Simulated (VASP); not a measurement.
# LaBi (Fm-3m) in VASP: a series of runs

The runs below take LaBi through single point, with PBEsol.

Program: VASP 6.6.1. These are calculated values, not measurements. Logs are shortened: lines on timing, memory, paths and dates and some standing lists are left out, and cuts for length are marked.

## 1. The cell of the first run

It takes space group Fm-3m (No. 225, cubic). Conventional cell: a = 6.431 Å, b = 6.431 Å, c = 6.431 Å, α = 90.00°, β = 90.00°, γ = 90.00°. Within 4.2 Å of La (site symmetry m-3m) lie 6 Bi at 3.22 Å. Bi (site symmetry m-3m) has 6 La at 3.22 Å within 4.2 Å.

## 2. Single point, PBEsol

The input, INCAR:

```
ALGO     = Normal         # electronic algorithm
EDIFF    = 1E-6           # SCF threshold, eV
ENCUT    = 520            # plane-wave cutoff, eV
GGA      = PS             # functional
ISIF     = 2              # what is computed and relaxed
ISMEAR   = 1              # smearing method
LASPH    = T              # aspherical terms in the spheres
LCHARG   = F              # write CHGCAR
LREAL    = F              # projectors in reciprocal space
LWAVE    = F              # write WAVECAR
NBANDS   = 20             # bands
NELM     = 100            # most SCF steps
PREC     = Accurate       # precision mode
SIGMA    = 0.1            # smearing width, eV
```

The input, KPOINTS:

```
k-points
0
Gamma
  9 9 9
```

The input, POSCAR:

```
LaBi
1.0
    0.0000000000      3.2154914019      3.2154914019
    3.2154914019      0.0000000000      3.2154914019
    3.2154914019      3.2154914019      0.0000000000
La Bi
1 1
Direct
    0.0000000000      0.0000000000      0.0000000000
    0.5000000000      0.5000000000      0.5000000000
```

Potentials or basis: VASP PAW PBE potentials, release 64 (La, Bi_d).

Run with:

```sh
$ cat potpaw_PBE.64/La/POTCAR potpaw_PBE.64/Bi_d/POTCAR > POTCAR
$ mpirun -np 1 vasp_std > vasp.out
```

OUTCAR:

```text
EDIFF = 1E-6
   ENCUT = 520
   GGA = PS
   ISIF = 2
   ISMEAR = 1
   LASPH = T
   LREAL = F
   NELM = 100
   PREC = Accurate

 ion  position               nearest neighbor table
   1  0.000  0.000  0.000-   2 3.22   2 3.22   2 3.22   2 3.22   2 3.22   2 3.22
   2  0.500  0.500  0.500-   1 3.22   1 3.22   1 3.22   1 3.22   1 3.22   1 3.22

  LATTYP: Found a face centered cubic cell.
 ALAT       =     6.4309828038

  Lattice vectors:

 A1 = (   0.0000000000,   3.2154914019,   3.2154914019)
 A2 = (   3.2154914019,   0.0000000000,   3.2154914019)
 A3 = (   3.2154914019,   3.2154914019,   0.0000000000)

Analysis of symmetry for initial positions (statically):
=====================================================================
 Subroutine PRICEL returns:
 Original cell was already a primitive cell.

 Routine SETGRP: Setting up the symmetry group for a
 face centered cubic supercell.

 Subroutine GETGRP returns: Found 48 space group operations
 (whereof 48 operations were pure point group operations)
 out of a pool of 48 trial point group operations.

The static configuration has the point symmetry O_h .

Analysis of symmetry for dynamics (positions and initial velocities):
=====================================================================
 Subroutine PRICEL returns:
 Original cell was already a primitive cell.

 Routine SETGRP: Setting up the symmetry group for a
 face centered cubic supercell.

 Subroutine GETGRP returns: Found 48 space group operations
 (whereof 48 operations were pure point group operations)
 out of a pool of 48 trial point group operations.

The dynamic configuration has the point symmetry O_h .

 Subroutine INISYM returns: Found 48 space group operations
 (whereof 48 operations are pure point group operations),
 and found     1 'primitive' translations

----------------------------------------------------------------------------------------

                                     Primitive cell

  volume of cell :      66.4924

  direct lattice vectors                    reciprocal lattice vectors
     0.000000000  3.215491402  3.215491402    -0.155497228  0.155497228  0.155497228
     3.215491402  0.000000000  3.215491402     0.155497228 -0.155497228  0.155497228
     3.215491402  3.215491402  0.000000000     0.155497228  0.155497228 -0.155497228

  length of vectors
     4.547391550  4.547391550  4.547391550     0.269329100  0.269329100  0.269329100

[... 72 lines left out ...]
   ISTART =      0    job   : 0-new  1-cont  2-samecut
   ICHARG =      2    charge: 1-file 2-atom 10-const
   ISPIN  =      1    spin polarized calculation?
   LNONCOLLINEAR =      F non collinear calculations
   LSORBIT =      F    spin-orbit coupling
   LASPH  =      T    aspherical Exc in radial PAW
   ENCUT  =  520.0 eV  38.22 Ry    6.18 a.u.   8.46  8.46  8.46*2*pi/ulx,y,z
   NELM   =    100;   NELMIN=  2; NELMDL= -5     # of ELM steps
   EDIFF  = 0.1E-05   stopping-criterion for ELM
   LREAL  =      F    real-space projection
   EDIFFG = 0.1E-04   stopping-criterion for IOM
   NSW    =      0    number of steps for IOM
   IBRION =     -1    ionic relax: 0-MD 1-quasi-New 2-CG
   NFREE  =      0    steps in history (QN), initial steepest desc. (CG)
   ISIF   =      2    stress and relaxation
   ISYM   =      2    0-nonsym 1-usesym 2-fastsym
   POTIM  = 0.5000    time-step for ionic-motion
   TEBEG  =    0.0;   TEEND  =   0.0 temperature during run
   PSTRESS=    0.0 pullay stress
   NELECT =      26.0000    total number of electrons
   NUPDOWN=      -1.0000    fix difference up-down
   EMIN   =  10.00;   EMAX   =-10.00  energy-range for DOS
   EFERMI =   0.00;   METHOD = LEGACY
   ISMEAR =     1;   SIGMA  =   0.10  broadening in eV -4-tet -1-fermi 0-gaus
   EFERMI_NEDOS =   21; number of points for ismear=-14 and -15
   IALGO  =     38    algorithm
   IMIX   =      4    mixing-type and parameters
     AMIX     =   0.40;   BMIX     =  1.00
     AMIX_MAG =   1.60;   BMIX_MAG =  1.00
  volume/ion in A,a.u.               =      33.25       224.36
  Fermi-wavevector in a.u.,A,eV,Ry     =   1.197132  2.262251 19.498840  1.433124
  Thomas-Fermi vector in A             =   2.333054
   LORBIT       =      0    0 simple, 1 ext, 2 COOP (PROOUT), +10 PAW based schemes
   GGA     = PS    functional components
   LHFCALC =     F    Hartree Fock is set to
   AEXX    =    0.0000 exact exchange contribution
   IVDW    =     0    specifies the selected vdW correction
   LEPSILON=     F    determine dielectric tensor
   LRPA    =     F    only Hartree local field effects (RPA)
 non-spin polarized calculation
 Methfessel and Paxton  Order N= 1 SIGMA  =   0.10
  energy-cutoff  :      520.00
  volume of cell :       66.49
 maximum number of plane-waves:      1820
 NGX is ok and might be reduce to    36
   NGX = 17   NGY = 17   NGZ = 17

 number of electron      26.0000004 magnetization

 Free energy of the ion-electron system (eV)
  ---------------------------------------------------
  ext. energy  EPLUGINS =         0.00000000
  ---------------------------------------------------
  free energy    TOTEN  =       -11.73899396 eV

  energy without entropy =      -11.73913020  energy(sigma->0) =      -11.73903937

 E-fermi :   7.3877     XC(G=0): -10.0009

 val. band max:        7.2997612537   @ k =   0.3333   0.3333   0.0000
 cond. band min:       7.4273441941   @ k =   0.1111   0.1111   0.0000
 fundamental gap:      0.1275829404
 Fermi energy:         7.3876605622

 k-point     1 :       0.0000    0.0000    0.0000
  band No.  band energies     occupation
      1     -25.0726      2.00000
      2     -14.2703      2.00000
      3     -14.2703      2.00000
      4     -14.2078      2.00000
      5     -14.2078      2.00000
      6     -14.2078      2.00000
[... 541 lines left out ...]
     19       9.8423      0.00000
     20      10.2667      0.00000

 [... further k-points ...]
[... 5 lines left out ...]
  --------------------------------------------------------------------------------------
  -------------------------------------------------------------------------------------
  Total        1.3919368      1.3919368      1.3919368      0.0000000     -0.0000000      0.0000000
  in kB       33.5396134     33.5396134     33.5396134      0.0000000     -0.0000000      0.0000000
  external PRESSURE =      33.5396134 kB  Pullay stress =       0.0000000 kB

 VOLUME and BASIS-vectors are now :
 -----------------------------------------------------------------------------
  energy-cutoff  :      520.00
  volume of cell :       66.49
      direct lattice vectors                 reciprocal lattice vectors
     0.000000000  3.215491402  3.215491402    -0.155497228  0.155497228  0.155497228
     3.215491402  0.000000000  3.215491402     0.155497228 -0.155497228  0.155497228
     3.215491402  3.215491402  0.000000000     0.155497228  0.155497228 -0.155497228

 POSITION                                       TOTAL-FORCE (eV/Angst)
 -----------------------------------------------------------------------------------
      0.00000      0.00000      0.00000        -0.000000     -0.000000     -0.000000
      3.21549      3.21549      3.21549         0.000000      0.000000      0.000000
 -----------------------------------------------------------------------------------
    total drift:                                0.000000      0.000000      0.000000

  FREE ENERGIE OF THE ION-ELECTRON SYSTEM (eV)
  ---------------------------------------------------
  free  energy   TOTEN  =       -11.7389939596 eV

  energy  without entropy=      -11.7391301963  energy(sigma->0) =      -11.73903937
```

OSZICAR:

```text
N       E                     dE             d eps       ncg     rms          rms(c)
DAV:   1     0.268087480314E+03    0.26809E+03   -0.11274E+04  1416   0.185E+03
DAV:   2     0.211340879514E+02   -0.24695E+03   -0.23650E+03  1632   0.348E+02
DAV:   3    -0.954103244186E+01   -0.30675E+02   -0.29538E+02  1724   0.158E+02
DAV:   4    -0.117379717244E+02   -0.21969E+01   -0.21833E+01  2620   0.380E+01
DAV:   5    -0.118189968725E+02   -0.81025E-01   -0.80985E-01  2060   0.554E+00    0.297E+00
DAV:   6    -0.117620807834E+02    0.56916E-01   -0.11650E-01  2740   0.300E+00    0.170E+00
DAV:   7    -0.117364425876E+02    0.25638E-01   -0.63968E-02  2248   0.260E+00    0.348E-01
DAV:   8    -0.117376666412E+02   -0.12241E-02   -0.43863E-03  2484   0.437E-01    0.194E-01
DAV:   9    -0.117386198200E+02   -0.95318E-03   -0.34037E-03  2128   0.372E-01    0.594E-02
DAV:  10    -0.117388369362E+02   -0.21712E-03   -0.69703E-04  2752   0.127E-01    0.489E-02
DAV:  11    -0.117389673553E+02   -0.13042E-03   -0.46204E-04  1824   0.108E-01    0.153E-02
DAV:  12    -0.117389915525E+02   -0.24197E-04   -0.16258E-04  2776   0.517E-02    0.988E-03
DAV:  13    -0.117389934548E+02   -0.19023E-05   -0.75723E-06  2108   0.145E-02    0.323E-03
DAV:  14    -0.117389939596E+02   -0.50487E-06   -0.65598E-06  2448   0.122E-02
   1 F= -.11738994E+02 E0= -.11739039E+02  d E =0.136237E-03
```

It took 70 s on 1 thread of Intel Xeon Platinum 8375C at 2.90GHz (Ice Lake), shared host; peak memory 0.24 GiB.

What came out:

```
Free energy            : -11.7390 eV
Pressure               : 3.4 GPa
Band gap on the k mesh : zero (band 13 reaches 7.74 eV, above the bottom of band 14 at 7.19 eV)
```

Caveat: the PAW data sets were made with another functional, which shifts forces and pressure a little; spin-orbit coupling is left out, which moves the levels of the heavy elements.

## 3. Single point, PBEsol

This run uses another cell than the first one, of 33.95 Å³/atom, 1.021 times its volume.

The input, INCAR:

```
SYSTEM = LaBi
ALGO = Normal ; EDIFF = 1E-7
ENCUT = 520 ; GGA = PS
ISIF = 2 ; ISMEAR = 1
LASPH = .True. ; LCHARG = .True.
LELF = .True. ; LREAL = .False.
LVHAR = .True. ; LWAVE = .False.
NBANDS = 20 ; NELM = 80
PREC = Accurate ; SIGMA = 0.1
```

The input, KPOINTS:

```
k-points
0
Gamma
  9 9 9
  0 0 0
```

The input, POSCAR:

```
LaBi
1.0
    0.0000000000      3.2381364536      3.2381364536
    3.2381364536      0.0000000000      3.2381364536
    3.2381364536      3.2381364536      0.0000000000
La Bi
1 1
Direct
    0.0000000000      0.0000000000      0.0000000000
    0.5000000000      0.5000000000      0.5000000000
```

Potentials or basis: VASP PAW PBE potentials, release 64 (La, Bi_d).

Run with:

```sh
$ cat potpaw_PBE.64/La/POTCAR potpaw_PBE.64/Bi_d/POTCAR > POTCAR
$ mpirun -np 1 vasp_std > vasp.out
```

It took 89 s on 1 thread of Intel Xeon Platinum 8375C at 2.90GHz (Ice Lake), shared host; peak memory 0.24 GiB.

It converged, with:

| Quantity | Value |
| --- | --- |
| Free energy | -11.7630 eV |
| Pressure | 2.0 GPa |
| Band gap on the k mesh | zero (band 13 reaches 7.51 eV, above the bottom of band 14 at 6.95 eV) |

Levels at points of the mesh, in eV from the Fermi level:
| k point | band 10 | band 11 | band 12 | band 13 | band 14 | band 15 | band 16 | band 17 |
| --- | --- | --- | --- | --- | --- | --- | --- | --- |
| (0.00, 0.00, 0.00) | -10.58 | 0.33 | 0.33 | 0.33 | 1.24 | 1.24 | 1.24 | 1.97 |

Caveat: the PAW data sets were made with another functional, which shifts forces and pressure a little; spin-orbit coupling is left out, which moves the levels of the heavy elements.

## 4. Single point, PBEsol

This run uses another cell than the first one, of 34.66 Å³/atom, 1.043 times its volume.

The input, INCAR:

```
  PREC = Accurate
  ENCUT = 520
  EDIFF = 1E-6
  ISMEAR = 1
  SIGMA = 0.1
  LREAL = F
  LASPH = T
  NELM = 100
  ALGO = Normal
  ISIF = 2
  LWAVE = F
  LCHARG = F
  GGA = PS
  NBANDS = 20
```

The input, KPOINTS:

```
regular mesh
0
Gamma
  9 9 9
```

The input, POSCAR:

```
LaBi
1.0
    0.0000000000      3.2604691349      3.2604691349
    3.2604691349      0.0000000000      3.2604691349
    3.2604691349      3.2604691349      0.0000000000
La Bi
1 1
Direct
    0.0000000000      0.0000000000      0.0000000000
    0.5000000000      0.5000000000      0.5000000000
```

Run with:

```sh
$ cat potpaw_PBE.64/La/POTCAR potpaw_PBE.64/Bi_d/POTCAR > POTCAR
$ mpirun -np 1 vasp_std > vasp.out
```

Wall time 55 s (1 thread of Intel Xeon Platinum 8375C at 2.90GHz (Ice Lake), shared host); peak memory 0.24 GiB.

It converged, with:

| Item | Value |
| --- | --- |
| Free energy | -11.7757 eV |
| Pressure | 0.8 GPa |
| Band gap on the k mesh | zero (band 13 reaches 7.29 eV, above the bottom of band 14 at 6.73 eV) |

Levels at points of the mesh, in eV from the Fermi level:
```tsv
k point	band 10	band 11	band 12	band 13	band 14	band 15	band 16	band 17
(0.00, 0.00, 0.00)	-10.53	0.31	0.31	0.31	1.23	1.23	1.23	1.92
```

Caveat: the PAW data sets were made with another functional, which shifts forces and pressure a little; spin-orbit coupling is left out, which moves the levels of the heavy elements.

## 5. Overview

```csv
cell,gap on the mesh (eV),pressure (GPa)
"a = 4.547 Å, angles 60.0°, 2 atoms",none,3.4
"a = 4.579 Å, angles 60.0°, 2 atoms",none,2.0
"a = 4.611 Å, angles 60.0°, 2 atoms",none,0.8
```

Alike in all rows: task single point; level PBEsol; potentials or basis VASP PAW PBE potentials, release 64 (La, Bi_d); no spin polarisation; k mesh 9 × 9 × 9; cutoff (eV) 520; smearing methfessel-paxton 0.1 eV.

Caveats: the PAW data sets were made with another functional, which shifts forces and pressure a little; spin-orbit coupling is left out, which moves the levels of the heavy elements.

Total energies depend on the potentials used, so only differences within one code and one set of settings carry meaning.
